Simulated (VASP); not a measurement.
# MnGa (P-6m2) in VASP: a series of runs

MnGa is run at these levels: PBEsol; tasks: single point.

Program: VASP 6.6.1. These are calculated values, not measurements. Logs are shortened: lines on timing, memory, paths and dates and some standing lists are left out, and cuts for length are marked.

### Step 1. The cell of the first run

It takes space group P-6m2 (No. 187, hexagonal). The conventional cell has a = 2.630 Å, b = 2.630 Å, c = 3.958 Å, α = 90.00°, β = 90.00°, γ = 120.00°. Mn (site symmetry -6m2) has 6 Ga at 2.49 Å and 6 Mn at 2.63 Å within 3.3 Å. Within 3.3 Å of Ga (site symmetry -6m2) lie 6 Mn at 2.49 Å and 6 Ga at 2.63 Å.

### Step 2. Single point, PBEsol, collinear spin, ferromagnetic start (11.85 Å³/atom)

Input file INCAR:

```
PREC = Accurate
ENCUT = 520
EDIFF = 1E-6
ISMEAR = 0
SIGMA = 0.1
LREAL = F
LASPH = T
NELM = 150
ALGO = Normal
ISIF = 2
LWAVE = F
LCHARG = F
ISPIN = 2
MAGMOM = 1.89 0
LORBIT = 11
LMAXMIX = 4
GGA = PS
NBANDS = 24
```

Input file KPOINTS:

```
regular mesh
0
Gamma
  18 18 10
```

Input file POSCAR:

```
MnGa
1.0
    2.6301456858      0.0000000000      0.0000000000
   -1.3150728429      2.2777729796      0.0000000000
    0.0000000000      0.0000000000      3.9575707772
Mn Ga
1 1
Direct
    0.0000000000      0.0000000000      0.0000000000
    0.3333333333      0.6666666667      0.5000000000
```

Potentials or basis: VASP PAW PBE potentials, release 64 (Mn_pv, Ga_d).

Started as:

```sh
$ cat potpaw_PBE.64/Mn_pv/POTCAR potpaw_PBE.64/Ga_d/POTCAR > POTCAR
$ mpirun -np 1 vasp_std > vasp.out
```

OUTCAR:

```text
PREC = Accurate
   ENCUT = 520
   EDIFF = 1E-6
   ISMEAR = 0
   LREAL = F
   LASPH = T
   NELM = 150
   ISIF = 2
   ISPIN = 2
   LORBIT = 11
   GGA = PS

 ion  position               nearest neighbor table
   1  0.000  0.000  0.000-   2 2.49   2 2.49   2 2.49   2 2.49   2 2.49   2 2.49
   2  0.333  0.667  0.500-   1 2.49   1 2.49   1 2.49   1 2.49   1 2.49   1 2.49

  LATTYP: Found a hexagonal cell.
 ALAT       =     2.6301456858
 C/A-ratio  =     1.5046964123

  Lattice vectors:

 A1 = (   2.6301456858,   0.0000000000,   0.0000000000)
 A2 = (  -1.3150728429,   2.2777729796,   0.0000000000)
 A3 = (   0.0000000000,   0.0000000000,   3.9575707772)

Analysis of symmetry for initial positions (statically):
=====================================================================
 Subroutine PRICEL returns:
 Original cell was already a primitive cell.

 Routine SETGRP: Setting up the symmetry group for a
 hexagonal supercell.

 Subroutine GETGRP returns: Found 12 space group operations
 (whereof 12 operations were pure point group operations)
 out of a pool of 24 trial point group operations.

The static configuration has the point symmetry D_3h.

Analysis of symmetry for dynamics (positions and initial velocities):
=====================================================================
 Subroutine PRICEL returns:
 Original cell was already a primitive cell.

 Routine SETGRP: Setting up the symmetry group for a
 hexagonal supercell.

 Subroutine GETGRP returns: Found 12 space group operations
 (whereof 12 operations were pure point group operations)
 out of a pool of 24 trial point group operations.

The dynamic configuration has the point symmetry D_3h.

Analysis of structural, dynamic, and magnetic symmetry:
=====================================================================
 Subroutine PRICEL returns:
 Original cell was already a primitive cell.

 Routine SETGRP: Setting up the symmetry group for a
 hexagonal supercell.

 Subroutine GETGRP returns: Found 12 space group operations
 (whereof 12 operations were pure point group operations)
 out of a pool of 24 trial point group operations.

The overall configuration has the point symmetry D_3h.

 Subroutine INISYM returns: Found 12 space group operations
 (whereof 12 operations are pure point group operations),
 and found     1 'primitive' translations

----------------------------------------------------------------------------------------

                                     Primitive cell

  volume of cell :      23.7093

  direct lattice vectors                    reciprocal lattice vectors
     2.630145686  0.000000000  0.000000000     0.380207076  0.219512658  0.000000000
    -1.315072843  2.277772980  0.000000000     0.000000000  0.439025315  0.000000000
     0.000000000  0.000000000  3.957570777     0.000000000  0.000000000  0.252680257

  length of vectors
     2.630145686  2.630145686  3.957570777     0.439025315  0.439025315  0.252680257

  position of ions in fractional coordinates (direct lattice)
     0.000000000  0.000000000  0.000000000
     0.333333333  0.666666667  0.500000000

  ion indices of the primitive-cell ions
   primitive index   ion index
                 1           1
                 2           2

----------------------------------------------------------------------------------------

 KPOINTS: regular mesh

Automatic generation of k-mesh.
 Grid dimensions read from file:
 generate k-points for:   18   18   10

 Generating k-lattice:

  Cartesian coordinates                     Fractional coordinates (reciprocal lattice)
     0.021122615  0.012195148  0.000000000     0.055555556 -0.000000000  0.000000000
     0.000000000  0.024390295  0.000000000     0.000000000  0.055555556  0.000000000
     0.000000000  0.000000000  0.025268026     0.000000000  0.000000000  0.100000000

  Length of vectors
     0.024390295  0.024390295  0.025268026

  Shift w.r.t. Gamma in fractional coordinates (k-lattice)
     0.000000000  0.000000000  0.000000000

 Subroutine IBZKPT returns following result:
 ===========================================

 Found    222 irreducible k-points:

 Following reciprocal coordinates:
            Coordinates               Weight
  0.000000  0.000000  0.000000      1.000000
  0.055556 -0.000000  0.000000      6.000000
  0.111111 -0.000000  0.000000      6.000000
  0.166667 -0.000000  0.000000      6.000000
  0.222222 -0.000000  0.000000      6.000000
  0.277778 -0.000000  0.000000      6.000000
[... 16 lines left out ...]
  0.333333  0.111111  0.000000     12.000000
  0.388889  0.111111  0.000000     12.000000
 [... further k-points ...]
   k-points           NKPTS =    222   k-points in BZ     NKDIM =    222   number of bands    NBANDS=     24
   number of dos      NEDOS =    301   number of ions     NIONS =      2
   total plane-waves  NPLWV =  12000
   dimension x,y,z NGX =    20 NGY =   20 NGZ =   30
   dimension x,y,z NGXF=    40 NGYF=   40 NGZF=   60
   ions per type =               1   1
   NGX,Y,Z   is equivalent  to a cutoff of  12.64, 12.64, 12.60 a.u.
   NGXF,Y,Z  is equivalent  to a cutoff of  25.28, 25.28, 25.20 a.u.
 SYSTEM =  unknown system
   PREC   = accura    normal or accurate (medium, high low for compatibility)
   ISTART =      0    job   : 0-new  1-cont  2-samecut
   ICHARG =      2    charge: 1-file 2-atom 10-const
   ISPIN  =      2    spin polarized calculation?
   LNONCOLLINEAR =      F non collinear calculations
   LSORBIT =      F    spin-orbit coupling
   LASPH  =      T    aspherical Exc in radial PAW
   ENCUT  =  520.0 eV  38.22 Ry    6.18 a.u.   4.89  4.89  7.36*2*pi/ulx,y,z
   NELM   =    150;   NELMIN=  2; NELMDL= -5     # of ELM steps
   EDIFF  = 0.1E-05   stopping-criterion for ELM
   LREAL  =      F    real-space projection
   EDIFFG = 0.1E-04   stopping-criterion for IOM
   NSW    =      0    number of steps for IOM
   IBRION =     -1    ionic relax: 0-MD 1-quasi-New 2-CG
   NFREE  =      0    steps in history (QN), initial steepest desc. (CG)
   ISIF   =      2    stress and relaxation
   ISYM   =      2    0-nonsym 1-usesym 2-fastsym
   POTIM  = 0.5000    time-step for ionic-motion
   TEBEG  =    0.0;   TEEND  =   0.0 temperature during run
   PSTRESS=    0.0 pullay stress
   NELECT =      26.0000    total number of electrons
   NUPDOWN=      -1.0000    fix difference up-down
   EMIN   =  10.00;   EMAX   =-10.00  energy-range for DOS
   EFERMI =   0.00;   METHOD = LEGACY
   ISMEAR =     0;   SIGMA  =   0.10  broadening in eV -4-tet -1-fermi 0-gaus
   EFERMI_NEDOS =   21; number of points for ismear=-14 and -15
   IALGO  =     38    algorithm
   IMIX   =      4    mixing-type and parameters
     AMIX     =   0.40;   BMIX     =  1.00
     AMIX_MAG =   1.60;   BMIX_MAG =  1.00
  volume/ion in A,a.u.               =      11.85        80.00
  Fermi-wavevector in a.u.,A,eV,Ry     =   1.688209  3.190253 38.777296  2.850051
  Thomas-Fermi vector in A             =   2.770557
   LORBIT       =     11    0 simple, 1 ext, 2 COOP (PROOUT), +10 PAW based schemes
   GGA     = PS    functional components
   LHFCALC =     F    Hartree Fock is set to
   AEXX    =    0.0000 exact exchange contribution
   IVDW    =     0    specifies the selected vdW correction
   LEPSILON=     F    determine dielectric tensor
   LRPA    =     F    only Hartree local field effects (RPA)
 spin polarized calculation
 Gauss-broadening in eV      SIGMA  =   0.10
  energy-cutoff  :      520.00
  volume of cell :       23.71
 maximum number of plane-waves:       663
 NGX is ok and might be reduce to    20
   NGX =  9   NGY =  9   NGZ = 15

 number of electron      25.9999987 magnetization       1.4818151

 Free energy of the ion-electron system (eV)
  ---------------------------------------------------
  ext. energy  EPLUGINS =         0.00000000
  ---------------------------------------------------
  free energy    TOTEN  =       -13.11274209 eV

  energy without entropy =      -13.10657806  energy(sigma->0) =      -13.10966008

 E-fermi :   9.6691     XC(G=0): -13.6301

 val. band max:        9.6659130223   @ k =   0.2222   0.1667   0.3000
 cond. band min:       9.6714632107   @ k =   0.0556   0.0556   0.2000
 fundamental gap:      0.0055501884
 Fermi energy:         9.6691324469

 spin component 1

 k-point     1 :       0.0000    0.0000    0.0000
  band No.  band energies     occupation
      1     -38.8464      1.00000
      2     -38.5492      1.00000
      3     -38.5492      1.00000
      4      -5.4405      1.00000
      5      -5.3082      1.00000
      6      -5.3082      1.00000
[... 16 lines left out ...]
     23      33.1949      0.00000
     24      34.9238      0.00000

 k-point     2 :       0.0556   -0.0000    0.0000
  band No.  band energies     occupation
      1     -38.8449      1.00000
      2     -38.5592      1.00000
      3     -38.5516      1.00000
      4      -5.4251      1.00000
      5      -5.3139      1.00000
      6      -5.2937      1.00000
[... 16 lines left out ...]
     23      32.5462      0.00000
     24      33.5951      0.00000

 k-point     3 :       0.1111   -0.0000    0.0000
  band No.  band energies     occupation
      1     -38.8407      1.00000
      2     -38.5876      1.00000
      3     -38.5583      1.00000
      4      -5.3976      1.00000
      5      -5.3164      1.00000
      6      -5.2517      1.00000
[... 16 lines left out ...]
     23      32.9465      0.00000
     24      33.2825      0.00000
[... 514 lines left out ...]
 k-point    23 :       0.3333    0.1111    0.0000
  band No.  band energies     occupation
      1     -38.8282      1.00000
      2     -38.8015      1.00000
      3     -38.6391      1.00000
      4      -5.5466      1.00000
      5      -5.2758      1.00000
      6      -5.0451      1.00000
[... 16 lines left out ...]
     23      28.7752      0.00000
     24      35.1843      0.00000

 k-point    24 :       0.3889    0.1111    0.0000
  band No.  band energies     occupation
      1     -38.8520      1.00000
      2     -38.7975      1.00000
      3     -38.6476      1.00000
      4      -5.5729      1.00000
      5      -5.3035      1.00000
      6      -5.0552      1.00000
[... 16 lines left out ...]
     23      28.4072      0.00000
     24      35.0554      0.00000

 [... further k-points ...]

 spin component 2

 k-point     1 :       0.0000    0.0000    0.0000
  band No.  band energies     occupation
      1     -37.0269      1.00000
      2     -37.0269      1.00000
      3     -36.9884      1.00000
      4      -5.4638      1.00000
      5      -5.3199      1.00000
      6      -5.3199      1.00000
[... 16 lines left out ...]
     23      33.2442      0.00000
     24      35.0256      0.00000

 k-point     2 :       0.0556   -0.0000    0.0000
  band No.  band energies     occupation
      1     -37.0375      1.00000
      2     -37.0294      1.00000
      3     -36.9868      1.00000
      4      -5.4481      1.00000
      5      -5.3257      1.00000
      6      -5.3053      1.00000
[... 16 lines left out ...]
     23      32.5703      0.00000
     24      33.7033      0.00000

 k-point     3 :       0.1111   -0.0000    0.0000
  band No.  band energies     occupation
      1     -37.0680      1.00000
      2     -37.0365      1.00000
      3     -36.9822      1.00000
      4      -5.4180      1.00000
      5      -5.3302      1.00000
      6      -5.2631      1.00000
[... 16 lines left out ...]
     23      33.1128      0.00000
     24      33.4230      0.00000
[... 514 lines left out ...]
 k-point    23 :       0.3333    0.1111    0.0000
  band No.  band energies     occupation
      1     -37.3250      1.00000
      2     -37.1224      1.00000
      3     -36.9394      1.00000
      4      -5.5601      1.00000
      5      -5.2799      1.00000
      6      -5.0500      1.00000
[... 16 lines left out ...]
     23      29.0955      0.00000
     24      35.4056      0.00000

 k-point    24 :       0.3889    0.1111    0.0000
  band No.  band energies     occupation
      1     -37.3505      1.00000
      2     -37.1315      1.00000
      3     -36.9350      1.00000
      4      -5.5864      1.00000
      5      -5.3073      1.00000
      6      -5.0594      1.00000
[... 16 lines left out ...]
     23      28.7174      0.00000
     24      35.2886      0.00000

 [... further k-points ...]

------------------------ aborting loop because EDIFF is reached ----------------------------------------

  FORCE on cell =-STRESS in cart. coord.  units (eV):
  Direction    XX          YY          ZZ          XY          YZ          ZX
  --------------------------------------------------------------------------------------
  -------------------------------------------------------------------------------------
  Total        1.6656850      1.6656850      1.6733050      0.0000000      0.0000000      0.0000000
  in kB      112.5601136    112.5601136    113.0750443      0.0000000      0.0000000      0.0000000
  external PRESSURE =     112.7317572 kB  Pullay stress =       0.0000000 kB

 VOLUME and BASIS-vectors are now :
 -----------------------------------------------------------------------------
  energy-cutoff  :      520.00
  volume of cell :       23.71
      direct lattice vectors                 reciprocal lattice vectors
     2.630145686  0.000000000  0.000000000     0.380207076  0.219512658  0.000000000
    -1.315072843  2.277772980  0.000000000     0.000000000  0.439025315  0.000000000
     0.000000000  0.000000000  3.957570777     0.000000000  0.000000000  0.252680257

 POSITION                                       TOTAL-FORCE (eV/Angst)
 -----------------------------------------------------------------------------------
      0.00000      0.00000      0.00000        -0.000000      0.000000      0.000000
     -0.00000      1.51852      1.97879         0.000000      0.000000      0.000000
 -----------------------------------------------------------------------------------
    total drift:                                0.000002     -0.000001     -0.000000

  FREE ENERGIE OF THE ION-ELECTRON SYSTEM (eV)
  ---------------------------------------------------
  free  energy   TOTEN  =       -13.1127420909 eV

  energy  without entropy=      -13.1065780604  energy(sigma->0) =      -13.10966008

 total charge

# of ion       s       p       d       tot
------------------------------------------
    1        0.342   6.351   5.191  11.885
    2        0.927   0.980  10.056  11.962
--------------------------------------------------
tot          1.269   7.331  15.247  23.847

 magnetization (x)

# of ion       s       p       d       tot
------------------------------------------
    1        0.003  -0.004   1.536   1.535
    2       -0.027  -0.045   0.009  -0.063
--------------------------------------------------
tot         -0.024  -0.049   1.545   1.472
```

Wall time 86 s (1 thread of Intel Xeon 6975P-C (Granite Rapids), shared host); peak memory 0.3 GiB.

What came out:

```
Free energy                                           : -13.1127 eV
Pressure                                              : 11.3 GPa
Net moment                                            : 1.48 μB per cell
Site moments                                          : Mn +1.53; Ga -0.06 μB
Valence electrons inside the program's atomic spheres : Mn 11.88; Ga 11.96
```

Caveat: the cell stands under pressure; the PAW data sets were made with another functional, which shifts forces and pressure a little.

### Step 3. Single point, PBEsol, collinear spin, ferromagnetic start (12.23 Å³/atom)

This run uses another cell than the first one, of 12.23 Å³/atom.

Input file INCAR:

```
PREC     = Accurate       # precision mode
ENCUT    = 520            # plane-wave cutoff, eV
EDIFF    = 1E-7           # SCF threshold, eV
ISMEAR   = 0              # smearing method
SIGMA    = 0.1            # smearing width, eV
LREAL    = F              # projectors in reciprocal space
LASPH    = T              # aspherical terms in the spheres
NELM     = 150            # most SCF steps
ALGO     = Fast           # electronic algorithm
ISIF     = 2              # what is computed and relaxed
LWAVE    = F              # write WAVECAR
LCHARG   = F              # write CHGCAR
ISPIN    = 2              # spin polarisation
MAGMOM   = 1.89 0         # initial moments
LORBIT   = 11             # projections on sites
LMAXMIX  = 4              # l up to which the mixer works
GGA      = PS             # functional
NBANDS   = 24             # bands
```

KPOINTS is that of step 2.

Input file POSCAR:

```
MnGa
1.0
    2.6597167978      0.0000000000      0.0000000000
   -1.3298583989      2.3033823138      0.0000000000
    0.0000000000      0.0000000000      3.9935708077
Mn Ga
1 1
Direct
    0.0000000000      0.0000000000      0.0000000000
    0.3333333333      0.6666666667      0.5000000000
```

Potentials or basis: VASP PAW PBE potentials, release 64 (Mn_pv, Ga_d).

Started as:

```sh
$ cat potpaw_PBE.64/Mn_pv/POTCAR potpaw_PBE.64/Ga_d/POTCAR > POTCAR
$ mpirun -np 1 vasp_std > vasp.out
```

It took 3.5 min on 1 thread of Intel Xeon Platinum 8488C (Sapphire Rapids), shared host; peak memory 0.3 GiB.

It converged, with:

* Free energy: -13.1516 eV
* Pressure: 5.2 GPa
* Net moment: 1.57 μB per cell
* Site moments: Mn +1.64; Ga -0.07 μB
* Valence electrons inside the program's atomic spheres: Mn 11.83; Ga 11.91

Levels at points of the mesh, in eV from the Fermi level:
Spin up:
| k point | band 10 | band 11 | band 12 | band 13 | band 14 | band 15 | band 16 | band 17 | band 18 | band 19 |
| --- | --- | --- | --- | --- | --- | --- | --- | --- | --- | --- |
| (0.00, 0.00, 0.00) | -3.57 | -2.38 | -1.35 | -1.35 | -0.49 | -0.49 | 3.86 | 15.26 | 15.26 | 17.33 |
| (0.50, 0.00, 0.00) | -4.53 | -3.46 | -2.76 | -0.85 | 0.66 | 1.69 | 5.62 | 6.59 | 8.18 | 9.22 |
| (0.00, 0.00, 0.50) | -7.24 | -2.25 | -1.29 | -1.29 | -0.55 | -0.55 | 11.46 | 13.46 | 15.47 | 15.47 |
| (0.50, 0.00, 0.50) | -3.72 | -3.65 | -1.18 | -1.14 | -0.27 | 0.67 | 1.66 | 5.28 | 10.29 | 12.91 |
Spin down:
```tsv
k point	band 8	band 9	band 10	band 11	band 12	band 13	band 14	band 15	band 16	band 17
(0.00, 0.00, 0.00)	-14.57	-12.00	-2.87	-2.26	-0.10	-0.10	1.46	1.46	4.64	15.31
(0.50, 0.00, 0.00)	-14.45	-5.45	-4.52	-2.24	-1.79	1.03	2.11	2.88	5.99	6.70
(0.00, 0.00, 0.50)	-14.57	-10.70	-7.04	-1.17	-0.03	-0.03	1.38	1.38	11.63	13.82
(0.50, 0.00, 0.50)	-14.45	-5.13	-3.71	-2.87	-0.41	0.40	0.58	2.11	2.94	6.13
```

Caveat: the cell stands under pressure; the PAW data sets were made with another functional, which shifts forces and pressure a little.
